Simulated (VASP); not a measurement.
# RbSi (Pm-3m) in VASP: further runs

One crystal, RbSi, is run at these levels: PBE+TS-HI, TPSSh+D3; tasks: density of states, electric field gradients.

Program: VASP 6.6.1. These are calculated values, not measurements. Logs are shortened: lines on timing, memory, paths and dates and some standing lists are left out, and cuts for length are marked.

### Step 1. The crystal as given

The structure is cubic, space group Pm-3m (No. 221). Conventional cell: a = 4.013 Å, b = 4.013 Å, c = 4.013 Å, α = 90.00°, β = 90.00°, γ = 90.00°. Rb (site symmetry m-3m) has 8 Si at 3.48 Å as nearest neighbours. Si (site symmetry m-3m) has 8 Rb at 3.48 Å as nearest neighbours.

The cell was built by a generator and needn't be a form met in nature.

### Step 2. Density of states, PBE+TS-HI

run.py

```python
from ase.calculators.vasp import Vasp
from ase.dft.dos import DOS
from ase.io import read

atoms = read('RbSi.cif')
calc = Vasp(
    directory='calc',
    xc='pbe',
    pp='PBE',
    setups='gw',
    prec='Accurate',
    encut=550,
    ediff=1e-07,
    ismear=-5,
    sigma=0.05,
    lreal=False,
    lasph=True,
    nelm=100,
    algo='Normal',
    isif=2,
    lwave=False,
    lcharg=False,
    ivdw=21,
    lorbit=11,
    kpts=[7, 7, 7],
    gamma=True,
    nbands=14,
)
atoms.calc = calc

print('energy (eV):', atoms.get_potential_energy())
print('free energy (eV):', atoms.get_potential_energy(force_consistent=True))
print('forces (eV/A):')
print(atoms.get_forces())
print('stress (eV/A^3, Voigt):', atoms.get_stress())
print('Fermi level (eV):', calc.get_fermi_level())
dos = DOS(calc, width=0.1, window=(-10, 10), npts=301)
print('E - E_F (eV), DOS (1/eV)')
for e, g in zip(dos.get_energies(), dos.get_dos()):
    print(f'{e:8.3f} {g:10.4f}')
```

RbSi.cif

```cif
data_RbSi
_cell_length_a 4.01343247
_cell_length_b 4.01343247
_cell_length_c 4.01343247
_cell_angle_alpha 90.00000000
_cell_angle_beta 90.00000000
_cell_angle_gamma 90.00000000
_space_group_name_H-M_alt 'P1'
_space_group_name_Hall 'P 1'
_space_group_IT_number 1
loop_
_space_group_symop_operation_xyz
'x,y,z'
loop_
_atom_site_label
_atom_site_type_symbol
_atom_site_symmetry_multiplicity
_atom_site_Wyckoff_symbol
_atom_site_fract_x
_atom_site_fract_y
_atom_site_fract_z
_atom_site_occupancy
Rb1 Rb 1 a 0.0000000000 0.0000000000 0.0000000000 1
Si1 Si 1 a 0.5000000000 0.5000000000 0.5000000000 1
```

Potentials or basis: VASP PAW PBE potentials, release 64 (Rb_sv_GW, Si_GW).

Run with:

```sh
> python run.py
```

Standard output:

```text
energy (eV): -7.24404055
free energy (eV): -7.24404055
forces (eV/A):
[[0. 0. 0.]
 [0. 0. 0.]]
stress (eV/A^3, Voigt): [-0.0034737 -0.0034737 -0.0034737 -0.        -0.         0.       ]
Fermi level (eV): 2.63704809
E - E_F (eV), DOS (1/eV)
 -10.000     0.0000
  -9.933     0.0000
  -9.867     0.0000
  -9.800     0.0000
  -9.733     0.0000
  -9.667     0.0000
[... 293 lines left out ...]
   9.933     1.7196
  10.000     1.0469
```

OUTCAR:

```text
ENCUT = 550.000000
   EDIFF = 1.00e-07
   GGA = PE
   PREC = Accurate
   ISIF = 2
   ISMEAR = -5
   LORBIT = 11
   NELM = 100
[... 574 lines left out ...]
    total drift:                               -0.000000      0.000000     -0.000000

  FREE ENERGIE OF THE ION-ELECTRON SYSTEM (eV)
  ---------------------------------------------------
  free  energy   TOTEN  =        -7.2440405494 eV

  energy  without entropy=       -7.2440405494  energy(sigma->0) =       -7.24404055

 total charge

# of ion       s       p       d       f       tot
--------------------------------------------------
    1        2.120   5.643   0.101   0.004   7.868
    2        0.890   0.639   0.004   0.000   1.533
--------------------------------------------------
tot          3.009   6.282   0.105   0.004   9.401
```

Run time: 1.9 min. Hardware: 1 thread of Intel Xeon Platinum 8375C at 2.90GHz (Ice Lake), shared host; peak memory 0.19 GiB.

What came out:

```
Free energy                                           : -7.2440 eV
Pressure                                              : 0.6 GPa
Band gap on the k mesh                                : none (metal or under the smearing width)
Valence electrons inside the program's atomic spheres : Rb 7.87; Si 1.53
Hirshfeld charges                                     : Rb +0.15; Si -0.15 e
Dispersion energy per atom                            : -0.200 eV
```

Levels at points of the mesh, in eV from the Fermi level:
| k point | band 3 | band 4 | band 5 | band 6 | band 7 | band 8 | band 9 | band 10 |
| --- | --- | --- | --- | --- | --- | --- | --- | --- |
| (0.00, 0.00, 0.00) | -10.67 | -10.67 | -7.35 | 1.61 | 1.61 | 1.61 | 2.96 | 2.96 |

States per cell in windows of 1 eV (zero at the Fermi level; states under -8 eV left out):
```
from (eV)  total  Rb1_d  Si2_p  Si2_s  Rb1_s  Rb1_p  Si2_d
     -8.0   0.05   0.00   0.00   0.02   0.00   0.00   0.00
     -7.0   1.90   0.01   0.00   0.80   0.01   0.11   0.00
     -6.0   0.23   0.00   0.00   0.11   0.00   0.00   0.00
     -5.0   0.00   0.00   0.00   0.00   0.00   0.00   0.00
     -4.0   0.00   0.00   0.00   0.00   0.00   0.00   0.00
     -3.0   0.00   0.00   0.00   0.00   0.00   0.00   0.00
     -2.0   0.61   0.01   0.12   0.00   0.05   0.02   0.00
     -1.0   2.47   0.08   0.54   0.02   0.08   0.08   0.00
      0.0   1.45   0.05   0.38   0.02   0.02   0.04   0.00
      1.0   1.46   0.05   0.45   0.01   0.01   0.02   0.00
      2.0   0.00   0.00   0.00   0.00   0.00   0.00   0.00
      3.0   0.37   0.07   0.01   0.00   0.05   0.00   0.01
      4.0   1.74   0.41   0.04   0.00   0.16   0.03   0.05
      5.0   2.77   0.59   0.03   0.07   0.09   0.11   0.13
      6.0   2.08   0.47   0.09   0.09   0.14   0.03   0.09
      7.0   1.98   0.48   0.13   0.03   0.11   0.02   0.11
```

Caveat: pairwise dispersion overbinds metals, which lowers pressure and volume; tetrahedron occupations give inexact forces and stress in metals.

### Step 3. Electric field gradients, TPSSh+D3, collinear spin, random start

POSCAR

```
RbSi
1.0
    4.0134324700      0.0000000000      0.0000000000
    0.0000000000      4.0134324700      0.0000000000
    0.0000000000      0.0000000000      4.0134324700
Rb Si
1 1
Direct
    0.0000000000      0.0000000000      0.0000000000
    0.5000000000      0.5000000000      0.5000000000
```

INCAR.step1

```
SYSTEM = RbSi
PREC = Accurate ; ENCUT = 520
ISMEAR = -1 ; SIGMA = 0.02
LREAL = .FALSE. ; LASPH = .TRUE.
NELM = 80 ; ALGO = Normal
ISIF = 2 ; LWAVE = .TRUE.
LCHARG = .FALSE. ; ISPIN = 2
MAGMOM = -0.3 0 ; LORBIT = 11
NUPDOWN = 0 ; GGA = PE
EDIFF = 1E-5
```

INCAR.step2

```
SYSTEM = RbSi
PREC = Accurate ; ENCUT = 520
EDIFF = 1E-8 ; ISMEAR = -1
SIGMA = 0.02 ; LREAL = .FALSE.
LASPH = .TRUE. ; NELM = 80
ALGO = Normal ; ISIF = 2
LWAVE = .FALSE. ; LCHARG = .FALSE.
ISPIN = 2 ; MAGMOM = -0.3 0
LORBIT = 11 ; NUPDOWN = 0
METAGGA = TPSS ; LHFCALC = .TRUE.
AEXX = 0.1 ; LMIXTAU = .TRUE.
PRECFOCK = Normal ; IVDW = 11
VDW_S6 = 1.0 ; VDW_S8 = 1.219
VDW_SR = 1.223 ; VDW_SR8 = 1.0
LEFG = .TRUE. ; ISTART = 1
```

KPOINTS

```
Automatic mesh
0
G
  4 4 4
  0 0 0
```

Potentials or basis: VASP PAW PBE potentials, release 64 (Rb_sv, Si).

Run with:

```sh
> cat potpaw_PBE.64/Rb_sv/POTCAR potpaw_PBE.64/Si/POTCAR > POTCAR
> cp INCAR.step1 INCAR
> mpirun -np 1 vasp_std > vasp.out
> cp INCAR.step2 INCAR
> mpirun -np 1 vasp_std > vasp.out
```

OUTCAR:

```text
SYSTEM = RbSi
   PREC = Accurate
   ENCUT = 520
   EDIFF = 1E-8
   ISMEAR = -1
   LREAL = .FALSE.
   LASPH = .TRUE.
   NELM = 80
   ISIF = 2
   ISPIN = 2
   LORBIT = 11
   NUPDOWN = 0
   METAGGA = TPSS
   LHFCALC = .TRUE.
   AEXX = 0.1
   PRECFOCK = Normal
   IVDW = 11
   ISTART = 1
 IVDW          = 11

 ion  position               nearest neighbor table
   1  0.000  0.000  0.000-   2 3.48   2 3.48   2 3.48   2 3.48   2 3.48   2 3.48   2 3.48   2 3.48

   2  0.500  0.500  0.500-   1 3.48   1 3.48   1 3.48   1 3.48   1 3.48   1 3.48   1 3.48   1 3.48

  LATTYP: Found a simple cubic cell.
 ALAT       =     4.0134324700

  Lattice vectors:

 A1 = (   4.0134324700,   0.0000000000,   0.0000000000)
 A2 = (   0.0000000000,   4.0134324700,   0.0000000000)
 A3 = (   0.0000000000,   0.0000000000,   4.0134324700)

Analysis of symmetry for initial positions (statically):
=====================================================================
 Subroutine PRICEL returns:
 Original cell was already a primitive cell.

 Routine SETGRP: Setting up the symmetry group for a
 simple cubic supercell.

 Subroutine GETGRP returns: Found 48 space group operations
 (whereof 48 operations were pure point group operations)
 out of a pool of 48 trial point group operations.

The static configuration has the point symmetry O_h .

Analysis of symmetry for dynamics (positions and initial velocities):
[... 447 lines left out ...]
  FORCE on cell =-STRESS in cart. coord.  units (eV):
  Direction    XX          YY          ZZ          XY          YZ          ZX
  --------------------------------------------------------------------------------------
  -------------------------------------------------------------------------------------
  Total      -0.33968    -0.33968    -0.33968     0.00000     0.00000     0.00000
  in kB      -8.41853    -8.41853    -8.41853     0.00000     0.00000     0.00000
  external pressure =       -8.42 kB  Pullay stress =        0.00 kB

 VOLUME and BASIS-vectors are now :
 -----------------------------------------------------------------------------
  energy-cutoff  :      520.00
  volume of cell :       64.65
      direct lattice vectors                 reciprocal lattice vectors
     4.013432470  0.000000000  0.000000000     0.249163280  0.000000000  0.000000000
     0.000000000  4.013432470  0.000000000     0.000000000  0.249163280  0.000000000
     0.000000000  0.000000000  4.013432470     0.000000000  0.000000000  0.249163280

 POSITION                                       TOTAL-FORCE (eV/Angst)
 -----------------------------------------------------------------------------------
      0.00000      0.00000      0.00000         0.000000      0.000000      0.000000
      2.00672      2.00672      2.00672         0.000000      0.000000      0.000000
 -----------------------------------------------------------------------------------
    total drift:                               -0.000000      0.000000     -0.000000

  FREE ENERGIE OF THE ION-ELECTRON SYSTEM (eV)
  ---------------------------------------------------
  free  energy   TOTEN  =       -17.1028755445 eV

  energy  without entropy=      -17.0998923350  energy(sigma->0) =      -17.10138394

 Electric field gradients (V/A^2)
---------------------------------------------------------------------
 ion       V_xx      V_yy      V_zz      V_xy      V_xz      V_yz
---------------------------------------------------------------------
   1      -0.000     0.000     0.000     0.000    -0.000    -0.000
   2       0.000     0.000    -0.000     0.000     0.000     0.000
---------------------------------------------------------------------

 Electric field gradients after diagonalization (V/A^2)
 (convention: |V_zz| > |V_xx| > |V_yy|)
----------------------------------------------------------------------
 ion       V_xx      V_yy      V_zz     asymmetry (V_yy - V_xx)/ V_zz
----------------------------------------------------------------------
   1       0.000     0.000    -0.000       0.967
   2       0.000     0.000    -0.000       0.758
----------------------------------------------------------------------

           NMR quadrupolar parameters

 Cq : quadrupolar parameter    Cq=e*Q*V_zz/h
 eta: asymmetry parameters     (V_yy - V_xx)/ V_zz
 Q  : nuclear electric quadrupole moment in mb (millibarn)
----------------------------------------------------------------------
 ion       Cq(MHz)       eta       Q (mb)
----------------------------------------------------------------------
   1      -0.000       0.967       1.000
   2      -0.000       0.758       1.000
----------------------------------------------------------------------

 total charge

# of ion       s       p       d       tot
------------------------------------------
    1        1.963   5.399   0.055   7.417
    2        0.915   0.659   0.000   1.574
--------------------------------------------------
tot          2.879   6.057   0.055   8.991

 magnetization (x)

# of ion       s       p       d       tot
------------------------------------------
    1       -0.000   0.000  -0.000   0.000
    2        0.000   0.000   0.000   0.000
--------------------------------------------------
tot         -0.000   0.000  -0.000   0.000
```

Wall time 16 min (1 thread of Intel Xeon Platinum 8375C at 2.90GHz (Ice Lake), shared host); peak memory 0.21 GiB.

Results:

- Free energy: -17.1029 eV
- Pressure: -0.8 GPa
- Net moment: 0.00 μB per cell
- Valence electrons inside the program's atomic spheres: Rb 7.42; Si 1.57
- Dispersion energy per atom: -0.219 eV

Electric field gradients, principal values (V/Å²):
```
atom    Vxx    Vyy    Vzz
1 Rb  0.000  0.000  0.000
2 Si  0.000  0.000  0.000
```

Caveat: the k mesh is coarse (spacing up to 0.39 Å⁻¹), so the values aren't converged, least of all with exact exchange; the PAW data sets were made with another functional, which shifts forces and pressure a little; the total moment is fixed, so each spin has its own Fermi level.

### Step 4. For comparison

An earlier run on the cell as given: functional PBE; potentials or basis VASP PAW PBE potentials, release 64 (Rb_sv, Si); cutoff 520 eV; k mesh 7 × 7 × 7; occupations fermi-dirac, width 0.05 eV; no spin polarisation.

* Pressure: 1.0 GPa
* Band gap on the k mesh: none (metal or under the smearing width)

### Step 5. The runs side by side

| task | level | potentials or basis | spin | fixed moment (μB) | k mesh | cutoff (eV) | smearing | grid for exact exchange (PRECFOCK) | exchange at q = 0 | mesh quality | gap on the mesh (eV) | pressure (GPa) |
| --- | --- | --- | --- | --- | --- | --- | --- | --- | --- | --- | --- | --- |
| density of states | PBE+TS-HI | VASP PAW PBE potentials, release 64 (Rb_sv_GW, Si_GW) | off | - | 7 × 7 × 7 | 550 | tetrahedron | - | - | not flagged | none | 0.6 |
| electric field gradients | TPSSh+D3 | VASP PAW PBE potentials, release 64 (Rb_sv, Si) | collinear, random start | 0 | 4 × 4 × 4 | 520 | fermi-dirac 0.02 eV | Normal | default | coarse | - | -0.8 |
| single point | PBE | VASP PAW PBE potentials, release 64 (Rb_sv, Si) | off | - | 7 × 7 × 7 | 520 | fermi-dirac 0.05 eV | - | - | not flagged | none | 1.0 |

Alike in all rows: cell as given.

Caveats: some runs use coarse meshes; pairwise dispersion overbinds metals, which lowers pressure and volume (some runs); tetrahedron occupations give inexact forces and stress in metals (some runs); the PAW data sets were made with another functional, which shifts forces and pressure a little (some runs); the total moment is fixed, so each spin has its own Fermi level (some runs).

Absolute energies hang on the potentials; compare differences alone.
